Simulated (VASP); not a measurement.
# What goes wrong when MoP is relaxed with a bad input, part 2 of 2

Some relaxations of MoP get a fault in the input on purpose. Which of them show, and how? The starting structure is a measured crystal structure from the Crystallography Open Database. The first relaxation on each setting starts from this cell expanded by 3 % in volume.

VASP 6.6.1.

Results so far: reference 14.15 Å³ an atom; a loose energy criterion for the relaxation 14.18 Å³ an atom.

## 4. Relaxation with a smearing far too wide

Level of this step: PBEsol, spin-polarised from an antiferromagnetic start; plane waves and PAW (Mo_sv, P) (VASP).

A slip made on purpose: a smearing far too wide. Against step 2 the input has SIGMA = 2 (also changed: NELM).

INCAR reads:

```
SYSTEM = MoP
PREC = Accurate
ENCUT = 450
EDIFF = 1E-06
NELM = 60
ISMEAR = 0
SIGMA = 2
LREAL = .FALSE.
ALGO = Normal
GGA = PS
NBANDS = 27
ISPIN = 2
MAGMOM = 1 -1 0 0
LASPH = .TRUE.
LMAXMIX = 4
LORBIT = 11
LWAVE = .FALSE.
LCHARG = .FALSE.
KPAR = 8
IBRION = 2
NSW = 50
ISIF = 3
EDIFFG = -0.006
```

POSCAR reads:

```
MoP
1.0
    3.2549129665      0.0000000000      0.0000000000
   -1.6274564833      2.8188373161      0.0000000000
    0.0000000000      0.0000000000      6.4451922285
Mo P
2 2
Direct
    0.0000000000      0.0000000000      0.0000000000
    0.0000000000      0.0000000000      0.5000000000
    0.3333333333      0.6666666667      0.2500000000
    0.3333333333      0.6666666667      0.7500000000
```

KPOINTS reads:

```
Automatic mesh
0
Gamma
12 12 6
0 0 0
```

The projector-augmented-wave data sets are Mo_sv and P (PBE family, release 64).

Run with:

```
$ mpirun -np 8 vasp_std
```

Log:

```text
[... set-up lines as in an earlier step ...]
 entering main loop
       N       E                     dE             d eps       ncg     rms          rms(c)
DAV:   1     0.287509384923E+03    0.28751E+03   -0.19624E+04  8328   0.125E+03
DAV:   2    -0.316048700553E+02   -0.31911E+03   -0.31154E+03  9310   0.372E+02
DAV:   3    -0.418271594843E+02   -0.10222E+02   -0.99658E+01 10457   0.607E+01
DAV:   4    -0.419568200343E+02   -0.12966E+00   -0.12865E+00  9670   0.634E+00
[...]
DAV:  12    -0.400724556402E+02   -0.21646E-05   -0.25033E-05  9080   0.324E-02    0.318E-02
DAV:  13    -0.400724559457E+02   -0.30547E-06   -0.14815E-05  8967   0.244E-02    0.121E-02
DAV:  14    -0.400724557384E+02    0.20727E-06   -0.10490E-06  4969   0.715E-03
   1 F= -.40072456E+02 E0= -.37735017E+02  d E =-.400725E+02  mag=     0.0000
[... from here on, the cycles between the ionic steps are left out ...]
   2 F= -.40071481E+02 E0= -.37688267E+02  d E =0.975074E-03  mag=    -0.0000
   3 F= -.40073125E+02 E0= -.37718051E+02  d E =-.668958E-03  mag=    -0.0000
   4 F= -.40073125E+02 E0= -.37717662E+02  d E =-.668785E-03  mag=     0.0000
   5 F= -.40072702E+02 E0= -.37703399E+02  d E =-.246187E-03  mag=     0.0000
   6 F= -.40073124E+02 E0= -.37717333E+02  d E =-.667829E-03  mag=    -0.0000
   7 F= -.40073135E+02 E0= -.37719056E+02  d E =-.116907E-04  mag=     0.0000
   8 F= -.40073136E+02 E0= -.37719338E+02  d E =-.120582E-04  mag=     0.0000
   9 F= -.40073134E+02 E0= -.37719885E+02  d E =-.108781E-04  mag=    -0.0000
  10 F= -.40073142E+02 E0= -.37719384E+02  d E =-.709810E-05  mag=    -0.0000
 trial-energy change:   -0.000007  1 .order   -0.000009   -0.000012   -0.000005
 step:   0.7411(harm=  0.7411)  dis= 0.00000  next Energy=   -40.073145 (dE=-0.104E-04)
 reached required accuracy - stopping structural energy minimisation
```

It took 64 s on 8 MPI ranks of AMD EPYC 9R45, shared host; peak memory 2.4 GiB; 8.4 min of CPU time.

Parts of OUTCAR (step 4):

```text
  Total        0.0234955      0.0234955      0.0222340     -0.0000000      0.0000000     -0.0000000
  in kB        0.6338580      0.6338580      0.5998271     -0.0000000      0.0000000     -0.0000000
  external PRESSURE =       0.6225144 kB  Pullay stress =       0.0000000 kB

 POSITION                                       TOTAL-FORCE (eV/Angst)
 -----------------------------------------------------------------------------------
      0.00000      0.00000      0.00000        -0.000000      0.000000     -0.000000
      0.00000     -0.00000      3.22504         0.000000      0.000000     -0.000000
     -0.00000      1.88253      1.61252         0.000000     -0.000000      0.000000
     -0.00000      1.88253      4.83756         0.000000     -0.000000      0.000000
 -----------------------------------------------------------------------------------
    total drift:                               -0.000000      0.000000      0.000000

  FREE ENERGIE OF THE ION-ELECTRON SYSTEM (eV)
  ---------------------------------------------------
  free  energy   TOTEN  =       -40.0731415440 eV

  energy  without entropy=      -35.3656268111  energy(sigma->0) =      -37.71938418

 magnetization (x)
# of ion       s       p       d       tot
------------------------------------------
    1        0.000   0.000  -0.000  -0.000
    2       -0.000  -0.000   0.000   0.000
    3        0.000   0.000   0.000   0.000
    4        0.000   0.000   0.000   0.000
--------------------------------------------------
tot          0.000   0.000   0.000   0.000

[... 2 parts as in an earlier step ...]

[... 2 further parts left out ...]
[key lines of the parts left out:]
E-fermi :  11.2859
```

Logs of long relaxations may skip ionic steps without a mark.

With a smearing far too wide the cell ends at 14.847 Å³ an atom, +4.95 % from the reference; the bulk modulus is 170.1 GPa against 233.1 GPa.

## 5. Relaxation with too few electronic steps

A slip made on purpose: too few electronic steps. Against step 2 the input has NELM = 4 (also changed: NSW).

INCAR: that of step 4 with these lines changed.

```diff
@@ -4,5 +4,5 @@
 EDIFF = 1E-06
-NELM = 60
+NELM = 4
 ISMEAR = 0
-SIGMA = 2
+SIGMA = 0.05
 LREAL = .FALSE.
@@ -20,3 +20,3 @@
 IBRION = 2
-NSW = 50
+NSW = 30
 ISIF = 3
```

POSCAR is that of step 4.

KPOINTS is that of step 4.

Run with:

```
$ mpirun -np 8 vasp_std
```

Log:

```text
[... set-up lines as in an earlier step ...]
 entering main loop
       N       E                     dE             d eps       ncg     rms          rms(c)
[... 4 cycles as in an earlier step ...]
 -----------------------------------------------------------------------------
|                                                                             |
|           W    W    AA    RRRRR   N    N  II  N    N   GGGG   !!!           |
|           W    W   A  A   R    R  NN   N  II  NN   N  G    G  !!!           |
|           W    W  A    A  R    R  N N  N  II  N N  N  G       !!!           |
|           W WW W  AAAAAA  RRRRR   N  N N  II  N  N N  G  GGG   !            |
|           WW  WW  A    A  R   R   N   NN  II  N   NN  G    G                |
|           W    W  A    A  R    R  N    N  II  N    N   GGGG   !!!           |
|                                                                             |
|     The electronic self-consistency was not achieved in the given           |
|     number of steps (NELM). The forces and other quantities evaluated       |
[...]
8 F= -.38081914E+02 E0= -.38080831E+02  d E =-.546918E-02  mag=     0.0000
   9 F= -.38085665E+02 E0= -.38084380E+02  d E =-.922018E-02  mag=     0.0000
  10 F= -.38087870E+02 E0= -.38086603E+02  d E =-.220506E-02  mag=    -0.0000
  11 F= -.38093052E+02 E0= -.38091832E+02  d E =-.738689E-02  mag=     0.0000
  12 F= -.38096946E+02 E0= -.38095814E+02  d E =-.112806E-01  mag=     0.0000
  13 F= -.38096793E+02 E0= -.38095675E+02  d E =-.111276E-01  mag=    -0.0000
  14 F= -.38096955E+02 E0= -.38095829E+02  d E =-.112897E-01  mag=    -0.0000
  15 F= -.38096992E+02 E0= -.38095863E+02  d E =-.113267E-01  mag=    -0.0000
  16 F= -.38097808E+02 E0= -.38096713E+02  d E =-.816747E-03  mag=     0.0000
  17 F= -.38099282E+02 E0= -.38098260E+02  d E =-.229016E-02  mag=    -0.0000
  18 F= -.38097812E+02 E0= -.38096860E+02  d E =-.820445E-03  mag=    -0.0000
  19 F= -.38099467E+02 E0= -.38098468E+02  d E =-.247546E-02  mag=     0.0000
  20 F= -.38099532E+02 E0= -.38098532E+02  d E =-.650225E-04  mag=     0.0000
  21 F= -.38099513E+02 E0= -.38098507E+02  d E =-.461005E-04  mag=     0.0000
  22 F= -.38099544E+02 E0= -.38098541E+02  d E =-.772756E-04  mag=    -0.0000
  23 F= -.38099546E+02 E0= -.38098544E+02  d E =-.791417E-04  mag=     0.0000
[...]
reached required accuracy - stopping structural energy minimisation
```

Wall time 1.7 min (8 MPI ranks); peak memory 2.4 GiB; 14 min of CPU time.

OUTCAR, selected parts (step 5):

```text
  Total        0.0074330      0.0074330      0.0084807     -0.0000000      0.0000000     -0.0000000
  in kB        0.2104783      0.2104783      0.2401443     -0.0000000      0.0000000     -0.0000000
  external PRESSURE =       0.2203669 kB  Pullay stress =       0.0000000 kB

 POSITION                                       TOTAL-FORCE (eV/Angst)
 -----------------------------------------------------------------------------------
      0.00000      0.00000      0.00000        -0.000000     -0.000000      0.000000
     -0.00000      0.00000      3.17490        -0.000000      0.000000      0.000000
     -0.00000      1.85194      1.58745         0.000000      0.000000     -0.000000
     -0.00000      1.85194      4.76235         0.000000      0.000000     -0.000000
 -----------------------------------------------------------------------------------
    total drift:                                0.000000     -0.000000      0.000000

  FREE ENERGIE OF THE ION-ELECTRON SYSTEM (eV)
  ---------------------------------------------------
  free  energy   TOTEN  =       -38.0995463012 eV

  energy  without entropy=      -38.0975424185  energy(sigma->0) =      -38.09854436

 magnetization (x)
# of ion       s       p       d       tot
------------------------------------------
    1       -0.000  -0.000  -0.000  -0.000
    2        0.000   0.000   0.000   0.000
    3        0.000   0.000   0.000   0.000
    4        0.000   0.000   0.000   0.000
--------------------------------------------------
tot          0.000   0.000   0.000   0.000

[... 2 parts as in an earlier step ...]

[... 2 further parts left out ...]
[key lines of the parts left out:]
E-fermi :  12.0581
```

With too few electronic steps the cell ends at 14.145 Å³ an atom, -0.02 % from the reference.

## 6. Relaxation with only the volume free (ISIF = 7)

A slip made on purpose: only the volume free (ISIF = 7). Against step 2 the input has ISIF = 7 (also changed: NELM).

INCAR: that of step 5 with these lines changed.

```diff
@@ -4,3 +4,3 @@
 EDIFF = 1E-06
-NELM = 4
+NELM = 60
 ISMEAR = 0
@@ -20,4 +20,4 @@
 IBRION = 2
-NSW = 30
-ISIF = 3
+NSW = 50
+ISIF = 7
 EDIFFG = -0.006
```

POSCAR is that of step 5.

KPOINTS is that of step 5.

Run with:

```
$ mpirun -np 8 vasp_std
```

Log:

```text
[... set-up lines as in an earlier step ...]
 entering main loop
       N       E                     dE             d eps       ncg     rms          rms(c)
[... 14 cycles as in an earlier step ...]
   1 F= -.38019295E+02 E0= -.38018250E+02  d E =-.380193E+02  mag=     0.0000
[...]
2 F= -.37742253E+02 E0= -.37741284E+02  d E =0.277042E+00  mag=    -0.0000
[...]
3 F= -.38099471E+02 E0= -.38098471E+02  d E =-.801761E-01  mag=     0.0000
[...]
4 F= -.38099543E+02 E0= -.38098544E+02  d E =-.802482E-01  mag=     0.0000
[...]
reached required accuracy - stopping structural energy minimisation
```

The job ended after 39 s (8 MPI ranks; peak memory 2.3 GiB; 5.1 min of CPU time).

Parts of OUTCAR (step 6):

```text
  Total       -0.0047593     -0.0047593     -0.0425402      0.0000000     -0.0000000      0.0000000
  in kB       -0.1347223     -0.1347223     -1.2041968      0.0000000     -0.0000000      0.0000000
  external PRESSURE =      -0.4912138 kB  Pullay stress =       0.0000000 kB

 POSITION                                       TOTAL-FORCE (eV/Angst)
 -----------------------------------------------------------------------------------
      0.00000      0.00000      0.00000         0.000000      0.000000     -0.000000
      0.00000      0.00000      3.17586        -0.000000      0.000000     -0.000000
     -0.00000      1.85197      1.58793         0.000000     -0.000000      0.000000
     -0.00000      1.85197      4.76379         0.000000     -0.000000      0.000000
 -----------------------------------------------------------------------------------
    total drift:                                0.000000     -0.000000      0.000000

  FREE ENERGIE OF THE ION-ELECTRON SYSTEM (eV)
  ---------------------------------------------------
  free  energy   TOTEN  =       -38.0995432263 eV

  energy  without entropy=      -38.0975442320  energy(sigma->0) =      -38.09854373

 magnetization (x)
# of ion       s       p       d       tot
------------------------------------------
    1        0.000  -0.000  -0.000  -0.000
    2       -0.000   0.000   0.000   0.000
    3        0.000   0.000   0.000   0.000
    4        0.000   0.000   0.000   0.000
--------------------------------------------------
tot          0.000   0.000   0.000   0.000

[... 2 parts as in an earlier step ...]

[... 2 further parts left out ...]
[key lines of the parts left out:]
E-fermi :  12.0536
```

With only the volume free (ISIF = 7) the cell ends at 14.150 Å³ an atom, +0.02 % from the reference.

## 7. Relaxation with spin polarisation switched off

A slip made on purpose: spin polarisation switched off. Against step 2 the input has no ISPIN and no MAGMOM (also changed: NBANDS and LMAXMIX). This run starts from the cell of an earlier relaxation, which isn't shown; the restart sets up the plane waves anew.

INCAR reads:

```
SYSTEM = MoP
PREC = Accurate
ENCUT = 450
EDIFF = 1E-06
NELM = 100
ISMEAR = 0
SIGMA = 0.05
LREAL = .FALSE.
ALGO = Normal
GGA = PS
NBANDS = 25
LASPH = .TRUE.
LORBIT = 11
LWAVE = .FALSE.
LCHARG = .FALSE.
KPAR = 8
IBRION = 2
NSW = 50
ISIF = 3
EDIFFG = -0.006
```

POSCAR reads:

```
MoP
1.0
    3.2077427111      0.0000000000      0.0000000000
   -1.6038713556      2.7779866766      0.0000000000
    0.0000000000      0.0000000000      6.3502174730
Mo P
2 2
Direct
    0.0000000000      0.0000000000      0.0000000000
    0.0000000000      0.0000000000      0.5000000000
    0.3333333333      0.6666666667      0.2500000000
    0.3333333333      0.6666666667      0.7500000000
```

KPOINTS is that of step 6.

Run with:

```
$ mpirun -np 8 vasp_std
```

Log:

```text
[... set-up lines as in an earlier step ...]
 entering main loop
       N       E                     dE             d eps       ncg     rms          rms(c)
DAV:   1     0.296041268831E+03    0.29604E+03   -0.19999E+04  3840   0.135E+03
DAV:   2    -0.300980084930E+02   -0.32614E+03   -0.32069E+03  4428   0.397E+02
DAV:   3    -0.400870364648E+02   -0.99890E+01   -0.98399E+01  4956   0.646E+01
DAV:   4    -0.402020710042E+02   -0.11503E+00   -0.11471E+00  4437   0.668E+00
[...]
DAV:  10    -0.380976366630E+02    0.54556E-04   -0.54417E-04  4451   0.194E-01    0.481E-02
DAV:  11    -0.380976304391E+02    0.62238E-05   -0.51877E-05  4523   0.499E-02    0.126E-02
DAV:  12    -0.380976296485E+02    0.79062E-06   -0.29876E-06  3833   0.105E-02
   1 F= -.38097630E+02 E0= -.38096628E+02  d E =-.380976E+02
[...]
reached required accuracy - stopping structural energy minimisation
```

It took 6 s on 8 MPI ranks; peak memory 1.6 GiB.

OUTCAR, selected parts (step 7):

```text
  Total       -0.0087814     -0.0087814     -0.0154394      0.0000000     -0.0000000      0.0000000
  in kB       -0.2486320     -0.2486320     -0.4371419      0.0000000     -0.0000000      0.0000000
  external PRESSURE =      -0.3114686 kB  Pullay stress =       0.0000000 kB

 POSITION                                       TOTAL-FORCE (eV/Angst)
 -----------------------------------------------------------------------------------
      0.00000      0.00000      0.00000         0.000000     -0.000000      0.000000
      0.00000      0.00000      3.17511         0.000000     -0.000000      0.000000
     -0.00000      1.85199      1.58755        -0.000000      0.000000      0.000000
     -0.00000      1.85199      4.76266        -0.000000      0.000000      0.000000
 -----------------------------------------------------------------------------------
    total drift:                                0.000000     -0.000000      0.000000

  FREE ENERGIE OF THE ION-ELECTRON SYSTEM (eV)
  ---------------------------------------------------
  free  energy   TOTEN  =       -38.0976296485 eV

  energy  without entropy=      -38.0956264313  energy(sigma->0) =      -38.09662804

[... 1 part as in an earlier step ...]

[... 3 further parts left out ...]
[key lines of the parts left out:]
E-fermi :  12.0564
```

With spin polarisation switched off the cell ends at 14.147 Å³ an atom, +0.00 % from the reference; the bulk modulus is 233.1 GPa against 233.1 GPa.

## 8. Comparison

| run | volume (Å³/atom) | change (%) | bulk modulus (GPa) | pressure left (GPa) | core minutes |
| --- | --- | --- | --- | --- | --- |
| reference | 14.147 | - | 233.1 | -0.03 | 12.1 |
| a loose energy criterion for the relaxation | 14.18 | 0.23 | - | -0.38 | 4.4 |
| a smearing far too wide | 14.847 | 4.95 | 170.1 | 0.06 | 8.53 |
| too few electronic steps | 14.145 | -0.02 | - | 0.02 | 13.9 |
| only the volume free (ISIF = 7) | 14.15 | 0.02 | - | -0.05 | 5.2 |
| spin polarisation switched off | 14.147 | 0.0 | 233.1 | -0.03 | 5.07 |

Core minutes are wall time times ranks, summed over the relaxations behind a row (those for a bulk modulus apart), on shared hosts.

## 9. Outcome

| Quantity | Value |
| --- | --- |
| volume of the reference | 14.15 Å³/atom |
| volume against the reference, a loose energy criterion for the relaxation | +0.23 % |
| volume against the reference, a smearing far too wide | +4.95 % |
| volume against the reference, too few electronic steps | -0.02 % |
| volume against the reference, only the volume free (ISIF = 7) | +0.02 % |
| volume against the reference, spin polarisation switched off | +0.00 % |

What this shows: Finished, but with signs in the output that stand out against the reference: a loose energy criterion for the relaxation, with the volume changed by +0.2 % (signs: a stress of up to 0.7 GPa); a smearing far too wide, with the volume changed by +4.9 % (signs: 0.8 GPa at the first ionic step (of the first relaxations, not shown; reference: -9.7 GPa) and a large entropy term in the energy); too few electronic steps, with the volume changed by less than 0.1 % (signs: warnings that the electronic loop ran out of cycles, -116.6 GPa at the first ionic step (of the first relaxations, not shown; reference: -9.7 GPa) and an energy that rises by up to 195.5 eV an atom on the way). Little came of only the volume free (ISIF = 7) and spin polarisation switched off in this material. The reference holds hardly any moment itself, so leaving spin out changes little against it; other magnetic starts weren't tried. The reference was restarted once and some of the runs with a slip weren't, so their cells may not have settled fully. Further runs on this material are not shown.

[Lines on the potential files, build, host, timing and source positions are cut from VASP's logs without a mark.]

[Logs are printed without paths, hosts, clocks, repeated set-up lines and the standing remarks that a program may print on its own settings, such as how far it seeks lower states.]

[Hosts, paths, dates, database ids (printed as entryN), source tags and the programs' standing remarks are cut or masked in the printed files.]
